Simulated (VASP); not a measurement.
## Which magnetic order does MnSb take?

Is MnSb a ferromagnet or an antiferromagnet at this level? The start is a cell from a database of measured crystal structures.

Program: VASP 6.6.1. Level of theory: PBE, spin-polarised, from parallel moments; plane waves and PAW (Mn_pv, Sb), in the first sound run; inputs show where later runs differ. Results are calculated unless marked as measured.

The database entry behind the starting cell differs from later determinations by our own check (a about 0.5 % long), so it need not match the best structure at ambient conditions.

### 1. The structure

The structure is hexagonal, space group P6_3/mmc (No. 194). Conventional cell: a = 4.150 Å, b = 4.150 Å, c = 5.780 Å, α = 90.00°, β = 90.00°, γ = 120.00°. Mn has 6 Sb at 2.80 Å and 2 Mn at 2.89 Å nearest. Nearest to Sb lie 6 Mn at 2.80 Å. Farther neighbours are not listed.

As a file:

```
Mn Sb
1.0
     4.15000    0.00000    0.00000
    -2.07500    3.59401    0.00000
     0.00000    0.00000    5.78000
Mn Sb
2 2
Direct
  0.00000 0.00000 0.00000
  0.00000 0.00000 0.50000
  0.33333 0.66667 0.25000
  0.66667 0.33333 0.75000
```

### 2. Magnetic order, 4 atoms, start order ferro

Each run starts from other signs of the moments at the same geometry and cutoff; gentle mixing helps it keep them. Any wave vector in a name is a fraction of the reciprocal vectors of the first cell as typed.

Contents of INCAR:

```
SYSTEM = MnSb
PREC = Accurate
ENCUT = 350
EDIFF = 1E-06
NELM = 150
ISMEAR = -1
SIGMA = 0.15
LREAL = .FALSE.
ALGO = Normal
GGA = PE
NBANDS = 27
ISPIN = 2
MAGMOM = 3.5 3.5 0 0
LASPH = .TRUE.
LMAXMIX = 4
LORBIT = 11
LWAVE = .FALSE.
LCHARG = .TRUE.
KPAR = 4
AMIX = 0.2
BMIX = 1E-04
AMIX_MAG = 0.8
BMIX_MAG = 1E-04
```

Contents of POSCAR:

```
MnSb
1.0
    4.1500000000      0.0000000000      0.0000000000
   -2.0750000000      3.5940054257      0.0000000000
    0.0000000000      0.0000000000      5.7800000000
Mn Sb
2 2
Direct
    0.0000000000      0.0000000000      0.0000000000
    0.0000000000      0.0000000000      0.5000000000
    0.3333333333      0.6666666667      0.2500000000
    0.6666666667      0.3333333333      0.7500000000
```

Contents of KPOINTS:

```
Automatic mesh
0
Gamma
12 12 8
0 0 0
```

PAW data sets: Mn_pv and Sb (PBE family, release 64).

Run with:

```console
> mpirun -np 4 vasp_std
```

What it wrote:

```text
[banner, memory and clock lines left out]
running    4 mpi-ranks, on    1 nodes
 distrk:  each k-point on    1 cores,    4 groups
 distr:  one band on    1 cores,    1 groups

 POSCAR found type information on POSCAR MnSb
 POSCAR found :  2 types and       4 ions
 LDA part: xc-table for (Slater+PW92), standard interpolation
 POSCAR, INCAR and KPOINTS ok, starting setup
 FFT: planning ... GRIDC
 FFT: planning ... GRID_SOFT
 FFT: planning ... GRID
 WAVECAR not read
 entering main loop
       N       E                     dE             d eps       ncg     rms          rms(c)
DAV:   1     0.249026466997E+03    0.24903E+03   -0.15806E+04 11972   0.991E+02
DAV:   2    -0.146406168256E+02   -0.26367E+03   -0.25342E+03 10764   0.312E+02
DAV:   3    -0.280295712517E+02   -0.13389E+02   -0.13056E+02 11850   0.789E+01
DAV:   4    -0.282889907476E+02   -0.25942E+00   -0.25862E+00 11355   0.108E+01
DAV:   5    -0.282942221473E+02   -0.52314E-02   -0.52310E-02 11466   0.178E+00    0.144E+01
DAV:   6    -0.266466097155E+02    0.16476E+01   -0.10372E+01 11219   0.311E+01    0.850E+00
DAV:   7    -0.264333692793E+02    0.21324E+00   -0.10155E+00 10951   0.107E+01    0.528E+00
DAV:   8    -0.264208733331E+02    0.12496E-01   -0.10960E-01 11013   0.205E+00    0.359E+00
DAV:   9    -0.264058710195E+02    0.15002E-01   -0.89445E-02 11006   0.210E+00    0.149E+00
DAV:  10    -0.264074535523E+02   -0.15825E-02   -0.13209E-02 10929   0.102E+00    0.513E-01
DAV:  11    -0.264061308882E+02    0.13227E-02   -0.52563E-03 11606   0.530E-01    0.131E-01
DAV:  12    -0.264064272356E+02   -0.29635E-03   -0.57843E-04 10955   0.161E-01    0.483E-02
DAV:  13    -0.264064354705E+02   -0.82349E-05   -0.51056E-05 11368   0.381E-02    0.248E-02
DAV:  14    -0.264064391580E+02   -0.36874E-05   -0.66817E-06 10909   0.241E-02    0.154E-02
DAV:  15    -0.264064373570E+02    0.18010E-05   -0.30174E-06  9675   0.118E-02    0.535E-03
DAV:  16    -0.264064384898E+02   -0.11329E-05   -0.63504E-07  5760   0.521E-03    0.260E-03
DAV:  17    -0.264064375329E+02    0.95690E-06   -0.85994E-08  5385   0.227E-03
   1 F= -.26406438E+02 E0= -.26314111E+02  d E =-.184654E+00  mag=     6.6407
```

The job ended after 56 s (4 MPI ranks of Intel Xeon 6975P-C (Granite Rapids), shared host; peak memory 1.2 GiB).

Lines that name or quote the potential files are left out of all logs, and their timing lines are given in words.

From OUTCAR (step 2):

```text
ion  position               nearest neighbor table
   1  0.000  0.000  0.000-   3 2.80   4 2.80   3 2.80   4 2.80   4 2.80   3 2.80   2 2.89   2 2.89

  LATTYP: Found a hexagonal cell.
 ALAT       =     4.1500000000
 C/A-ratio  =     1.3927710843

 Subroutine GETGRP returns: Found 24 space group operations
 (whereof 12 operations were pure point group operations)

The static configuration has the point symmetry D_3d.
 The point group associated with its full space group is D_6h.

 Found     95 irreducible k-points:

   k-points           NKPTS =     95   k-points in BZ     NKDIM =     95   number of bands    NBANDS=     27

   dimension x,y,z NGX =    28 NGY =   28 NGZ =   36
   dimension x,y,z NGXF=    56 NGYF=   56 NGZF=   72

   ENCUT  =  350.0 eV  25.72 Ry    5.07 a.u.   6.33  6.33  8.82*2*pi/ulx,y,z

   NELECT =      36.0000    total number of electrons

 k-points in reciprocal lattice and weights: Automatic mesh
   0.00000000  0.00000000  0.00000000       0.001
   0.08333333  0.00000000  0.00000000       0.005
   0.16666667  0.00000000  0.00000000       0.005
   0.25000000  0.00000000  0.00000000       0.005
   0.33333333  0.00000000  0.00000000       0.005
   0.41666667  0.00000000  0.00000000       0.005
   0.50000000  0.00000000  0.00000000       0.003
   0.08333333  0.08333333  0.00000000       0.005
   0.16666667  0.08333333  0.00000000       0.010
[...]
0.33333333  0.25000000  0.50000000       0.010
   0.33333333  0.33333333  0.50000000       0.002

 average (electrostatic) potential at core
       1 -67.1799       2 -67.1799       3 -84.9980       4 -84.9980

 E-fermi :   7.6524

 spin component 1
 k-point     1 :       0.0000    0.0000    0.0000
  band No.  band energies     occupation
    ...
     15       5.0663      1.00000
     16       5.0663      1.00000
     17       5.8039      1.00000
     18       5.8039      1.00000
     19       7.1443      0.96730
     20       8.1502      0.03495
     21       8.1502      0.03495
     22       9.9251      0.00000
     23       9.9251      0.00000
     24      10.2753      0.00000
    ...

 k-point     2 :       0.0833    0.0000    0.0000
  band No.  band energies     occupation
    ...
     16       5.0835      1.00000
     17       5.7897      1.00000
     18       5.8035      1.00000
     19       7.1249      0.97116
     20       7.5372      0.68315
     21       7.9083      0.15366
     22       9.3985      0.00001
     23      10.0686      0.00000
     24      10.2585      0.00000
     25      11.3966      0.00000
    ...

 k-point     3 :       0.1667    0.0000    0.0000
  band No.  band energies     occupation
    ...
     17       5.7564      1.00000
     18       5.8022      1.00000
     19       6.5153      0.99949
     20       7.0605      0.98104
     21       7.3841      0.85679
     22       8.7126      0.00085
     23      10.1030      0.00000
     24      10.3184      0.00000
     25      11.8550      0.00000
     26      12.8761      0.00000
    ...

 k-point     4 :       0.2500    0.0000    0.0000
  band No.  band energies     occupation
    ...
     17       5.7199      1.00000
     18       5.8003      1.00000
     19       5.8064      1.00000
     20       6.7971      0.99667
     21       6.9219      0.99238
     22       8.0260      0.07652
     23       9.6232      0.00000
     24      10.5160      0.00000
     25      11.5943      0.00000
     26      12.6925      0.00000
    ...

 k-point     5 :       0.3333    0.0000    0.0000
  band No.  band energies     occupation
    ...
     18       5.6900      1.00000
     19       5.7985      1.00000
     20       6.2380      0.99992
     21       6.6379      0.99885
     22       7.4093      0.83491
     23       8.9714      0.00015
     24      10.6426      0.00000
     25      11.3339      0.00000
     26      12.4964      0.00000
     27      12.5684      0.00000

 k-point     6 :       0.4167    0.0000    0.0000
  band No.  band energies     occupation
    ...
     18       5.6693      1.00000
     19       5.7499      1.00000
     20       5.7971      1.00000
     21       6.1594      0.99995
     22       6.9668      0.98976
     23       8.5117      0.00324
     24      10.7115      0.00000
     25      11.2000      0.00000
     26      12.1610      0.00000
     27      12.5375      0.00000

  Total       -1.7375580     -1.7375580     -2.2654982      0.0000000     -0.0000000     -0.0000000
  in kB      -32.2920208    -32.2920208    -42.1036405      0.0000000     -0.0000000     -0.0000000
  external PRESSURE =     -35.5625607 kB  Pullay stress =       0.0000000 kB

  energy-cutoff  :      350.00
  volume of cell :       86.21
      direct lattice vectors                 reciprocal lattice vectors
     4.150000000  0.000000000  0.000000000     0.240963855  0.139120547  0.000000000
    -2.075000000  3.594005426  0.000000000     0.000000000  0.278241094  0.000000000
     0.000000000  0.000000000  5.780000000     0.000000000  0.000000000  0.173010381

 POSITION                                       TOTAL-FORCE (eV/Angst)
 -----------------------------------------------------------------------------------
      0.00000      0.00000      0.00000        -0.000000      0.000000      0.000000
      0.00000      0.00000      2.89000        -0.000000      0.000000      0.000000
     -0.00000      2.39600      1.44500         0.000000      0.000000     -0.000000
      2.07500      1.19800      4.33500        -0.000000      0.000000      0.000000
 -----------------------------------------------------------------------------------
    total drift:                               -0.000000      0.000000      0.000000

  FREE ENERGIE OF THE ION-ELECTRON SYSTEM (eV)
  ---------------------------------------------------
  free  energy   TOTEN  =       -26.4064375329 eV

  energy  without entropy=      -26.2217839073  energy(sigma->0) =      -26.31411072

 total charge
# of ion       s       p       d       tot
------------------------------------------
    1        0.273   6.207   5.032  11.512
    2        0.273   6.207   5.032  11.512
    3        1.141   1.262   0.041   2.444
    4        1.141   1.262   0.041   2.444
--------------------------------------------------
tot          2.828  14.938  10.147  27.913

 magnetization (x)
# of ion       s       p       d       tot
------------------------------------------
    1        0.036   0.026   3.310   3.372
    2        0.036   0.026   3.310   3.372
    3        0.010  -0.146   0.005  -0.130
    4        0.010  -0.146   0.005  -0.130
--------------------------------------------------
tot          0.093  -0.241   6.631   6.484

[... 6 further parts left out ...]
```

The magnetic state follows from one typed start and may not be the lowest.

Numbers from this step:

```
electronic cycles                                 : 17
electrons                                         : 36
free energy (TOTEN)                               : -26.41 eV
energy at zero smearing                           : -26.31 eV
Fermi energy                                      : 7.652 eV
moment of the cell, from the last line of the log : 6.641 μB
metallic                                          : yes
```

Spin moment in the PAW sphere by atom:

| atom | spin moment in the PAW sphere (μB) |
| --- | --- |
| Mn1 | 3.37 |
| Mn2 | 3.37 |
| Sb3 | -0.13 |
| Sb4 | -0.13 |

Spin density in the ac plane at fractional y = 0.000, with atoms of Mn within 0.2 Å of it.

Ten even steps from '_' (0.0 e/Å³) to '@' (5.0 e/Å³), each cell a mean:
```
##==..__________________::++
::..______________________::
____________________________
____________________________
____________________________
____________________________
____________________________
--::____________________..::
%%++..__________________::**
@@**..__________________--##
++--____________________..--
..__________________________
____________________________
____________________________
____________________________
____________________________
..________________________..
**--..__________________..==
@@**..__________________--##
```
Columns run along a (4.2 Å), rows up along c (5.8 Å). Atoms in or near the plane, at fractional coordinates: Mn at (0.00, 0.00), Mn at (0.00, 0.50).

Valence density in the ac plane at fractional y = 0.000, with atoms of Mn within 0.2 Å of it. It is the smooth field of the valence electrons, not physical close to the nuclei.

Ten steps, logarithmic in the rise over the least value, from '_' (0 e/Å³) to '@' (16 e/Å³), each cell a mean:
```
@@%%++::____________..::##%%
##**--..______________..==**
--::..________________....::
....__________..________....
____________......__________
....__________..________....
==--....______________..::--
##**--..______________::++##
@@%%++::____________..--##@@
@@@@**::____________..--##@@
%%##==::____________..::**%%
++==::..______________..--++
::....__________________....
..__________......__________
..__________......________..
::::..__________________..::
**++::..______________..--++
@@%%++::____________..::**%%
@@@@**::____________..--##@@
```
Columns run along a (4.2 Å), rows up along c (5.8 Å). Atoms in or near the plane, at fractional coordinates: Mn at (0.00, 0.00), Mn at (0.00, 0.50).

The largest moment at the end is 3.37 μB, and the moments of the cell sum to 6.64 μB.

### 3. Magnetic order, 4 atoms, start order antiferro

This step: PBE, spin-polarised, from moments of both signs; plane waves and PAW (Mn_pv, Sb) (VASP 6.6.1).

Edit INCAR of step 2 so:

```diff
@@ -12,3 +12,3 @@
 ISPIN = 2
-MAGMOM = 3.5 3.5 0 0
+MAGMOM = 3.5 -3.5 0 0
 LASPH = .TRUE.
```

POSCAR is that of step 2.

KPOINTS is that of step 2.

Run with:

```console
> mpirun -np 4 vasp_std
```

What it wrote:

```text
[... set-up lines as in an earlier step ...]
 entering main loop
       N       E                     dE             d eps       ncg     rms          rms(c)
DAV:   1     0.248822755134E+03    0.24882E+03   -0.15890E+04 11980   0.100E+03
DAV:   2    -0.145298546492E+02   -0.26335E+03   -0.25474E+03 10730   0.313E+02
DAV:   3    -0.279803973624E+02   -0.13451E+02   -0.13130E+02 11752   0.797E+01
DAV:   4    -0.282395826880E+02   -0.25919E+00   -0.25834E+00 11460   0.111E+01
DAV:   5    -0.282448378420E+02   -0.52552E-02   -0.52548E-02 11600   0.180E+00    0.147E+01
DAV:   6    -0.265174677990E+02    0.17274E+01   -0.11472E+01 11339   0.334E+01    0.867E+00
DAV:   7    -0.262376719033E+02    0.27980E+00   -0.19494E+00 11035   0.124E+01    0.514E+00
DAV:   8    -0.262365728150E+02    0.10991E-02   -0.12537E-01 11111   0.217E+00    0.349E+00
DAV:   9    -0.262276562257E+02    0.89166E-02   -0.99036E-02 10926   0.233E+00    0.140E+00
DAV:  10    -0.262286299202E+02   -0.97369E-03   -0.17106E-02 11036   0.133E+00    0.389E-01
DAV:  11    -0.262277041620E+02    0.92576E-03   -0.71117E-03 11834   0.407E-01    0.105E-01
DAV:  12    -0.262279361343E+02   -0.23197E-03   -0.46328E-04 11039   0.155E-01    0.414E-02
DAV:  13    -0.262279457237E+02   -0.95894E-05   -0.43856E-05 11373   0.401E-02    0.231E-02
DAV:  14    -0.262279442888E+02    0.14349E-05   -0.14658E-05 11115   0.300E-02    0.119E-02
DAV:  15    -0.262279438937E+02    0.39508E-06   -0.19700E-06  8783   0.908E-03
   1 F= -.26227944E+02 E0= -.26098980E+02  d E =-.257928E+00  mag=    -0.0000
```

Elapsed: 46 s, on 4 MPI ranks; peak memory 1.2 GiB; 2.9 min of CPU time.

OUTCAR, selected parts (step 3):

```text
 Found     95 irreducible k-points:

   NELECT =      36.0000    total number of electrons

 E-fermi :   7.6281

 spin component 1
 k-point     1 :       0.0000    0.0000    0.0000
  band No.  band energies     occupation
    ...
     12       5.0237      1.00000
     13       5.0845      1.00000
     14       5.0845      1.00000
     15       6.8386      0.99485
     16       6.8386      0.99485
     17       8.1755      0.02535
     18       8.1755      0.02535
     19       8.3778      0.00671
     20       8.3778      0.00671
     21       9.0586      0.00007
    ...

 k-point     2 :       0.0833    0.0000    0.0000
  band No.  band energies     occupation
    ...
     13       5.0632      1.00000
     14       5.0654      1.00000
     15       6.6206      0.99879
     16       6.8055      0.99586
     17       7.6266      0.50244
     18       7.9266      0.12024
     19       8.4380      0.00450
     20       8.5496      0.00214
     21       9.1083      0.00005
     22      10.0286      0.00000
    ...

 k-point     3 :       0.1667    0.0000    0.0000
  band No.  band energies     occupation
    ...
     13       5.0188      1.00000
     14       5.0367      1.00000
     15       6.0554      0.99997
     16       6.6768      0.99824
     17       6.9288      0.99064
     18       7.6431      0.47507
     19       8.3686      0.00713
     20       8.6531      0.00108
     21       9.1046      0.00005
     22       9.4408      0.00001
    ...

 k-point     4 :       0.2500    0.0000    0.0000
  band No.  band energies     occupation
    ...
     14       5.0089      1.00000
     15       5.5869      1.00000
     16       6.4164      0.99969
     17       6.4268      0.99967
     18       7.4827      0.72500
     19       8.1426      0.03137
     20       8.6564      0.00105
     21       8.9104      0.00019
     22       9.0332      0.00009
     23      10.3283      0.00000
    ...

  Total       -2.1604052     -2.1604052     -2.1984424      0.0000000     -0.0000000      0.0000000
  in kB      -40.1505159    -40.1505159    -40.8574261      0.0000000     -0.0000000      0.0000000
  external PRESSURE =     -40.3861526 kB  Pullay stress =       0.0000000 kB

 POSITION                                       TOTAL-FORCE (eV/Angst)
 -----------------------------------------------------------------------------------
      0.00000      0.00000      0.00000         0.000000      0.000000      0.000000
      0.00000      0.00000      2.89000         0.000000      0.000000      0.000000
     -0.00000      2.39600      1.44500        -0.000000     -0.000000     -0.000000
      2.07500      1.19800      4.33500         0.000000      0.000000      0.000000
 -----------------------------------------------------------------------------------
    total drift:                               -0.000000      0.000000      0.000000

  FREE ENERGIE OF THE ION-ELECTRON SYSTEM (eV)
  ---------------------------------------------------
  free  energy   TOTEN  =       -26.2279438937 eV

  energy  without entropy=      -25.9700157775  energy(sigma->0) =      -26.09897984

 total charge
# of ion       s       p       d       tot
------------------------------------------
    1        0.272   6.208   5.036  11.516
    2        0.272   6.208   5.036  11.516
    3        1.136   1.258   0.044   2.439
    4        1.136   1.258   0.044   2.439
--------------------------------------------------
tot          2.816  14.933  10.160  27.909

 magnetization (x)
# of ion       s       p       d       tot
------------------------------------------
    1        0.039   0.040   3.217   3.295
    2       -0.039  -0.040  -3.217  -3.295
    3        0.000   0.000   0.000   0.000
    4        0.000   0.000   0.000   0.000
--------------------------------------------------
tot          0.000   0.000  -0.000  -0.000

[... 9 parts as in an earlier step ...]

[... 4 further parts left out ...]
```

Numbers from this step:

| Item | Value |
| --- | --- |
| electronic cycles | 15 |
| free energy (TOTEN) | -26.23 eV |
| energy at zero smearing | -26.10 eV |
| Fermi energy | 7.628 eV |

Spin moment in the PAW sphere by atom:

| atom | spin moment in the PAW sphere (μB) |
| --- | --- |
| Mn1 | 3.29 |
| Mn2 | -3.29 |
| Sb3 | 0.00 |
| Sb4 | 0.00 |

Spin density in the ac plane at fractional y = 0.000, with atoms of Mn within 0.2 Å of it.

Ten even steps from '_' (-4.6 e/Å³) to '@' (4.8 e/Å³), each cell a mean:
```
%%##++++==============++**##
**++++================++++**
++++====================++++
============================
============================
============================
============================
----======================--
__::====================--..
__..====================--..
::--======================::
============================
============================
============================
============================
++++======================++
++++++==================++++
%%**++++==============++++##
@@%%++++==============++**%%
```
Columns run along a (4.2 Å), rows up along c (5.8 Å). Atoms in or near the plane, at fractional coordinates: Mn at (0.00, 0.00), Mn at (0.00, 0.50).

Valence density in the ac plane at fractional y = 0.000, with atoms of Mn within 0.2 Å of it. It is the smooth field of the valence electrons, not physical close to the nuclei.

Values in e/Å³, 19 rows by 14 columns, each cell a mean:
```
13  8  2  0  0  0  0  0  0  0  0  1  4 10
 5  3  1  0  0  0  0  0  0  0  0  0  2  4
 1  0  0  0  0  0  0  0  0  0  0  0  0  1
 0  0  0  0  0  0  0  0  0  0  0  0  0  0
 0  0  0  0  0  0  0  0  0  0  0  0  0  0
 0  0  0  0  0  0  0  0  0  0  0  0  0  0
 1  1  0  0  0  0  0  0  0  0  0  0  0  1
 6  4  1  0  0  0  0  0  0  0  0  0  2  5
14  9  2  0  0  0  0  0  0  0  0  1  5 11
15 11  3  1  0  0  0  0  0  0  0  1  5 12
 9  6  1  0  0  0  0  0  0  0  0  0  3  7
 2  1  0  0  0  0  0  0  0  0  0  0  1  2
 0  0  0  0  0  0  0  0  0  0  0  0  0  0
 0  0  0  0  0  0  0  0  0  0  0  0  0  0
 0  0  0  0  0  0  0  0  0  0  0  0  0  0
 0  0  0  0  0  0  0  0  0  0  0  0  0  0
 3  2  0  0  0  0  0  0  0  0  0  0  1  2
10  7  2  0  0  0  0  0  0  0  0  1  3  8
16 11  3  1  0  0  0  0  0  0  0  1  5 13
```
Columns run along a (4.2 Å), rows up along c (5.8 Å). Atoms in or near the plane, at fractional coordinates: Mn at (0.00, 0.00), Mn at (0.00, 0.50).

The largest moment at the end is 3.29 μB, and the moments of the cell sum to 0.00 μB.

[end of part 1 of 3]

[Lines on the potential files, build, host, timing and source positions are cut from VASP's logs without a mark.]

[Logs are printed without paths, hosts, clocks, repeated set-up lines and the standing remarks that a program may print on its own settings, such as how far it seeks lower states.]

[Hosts, paths, dates, database ids (printed as entryN), source tags and the programs' standing remarks are cut or masked in the printed files.]

[Runs that stopped without an error message from VASP are left out.]

[In band tables of VASP the shares of atoms and orbitals are scaled to a sum of 1 inside the atoms' spheres.]
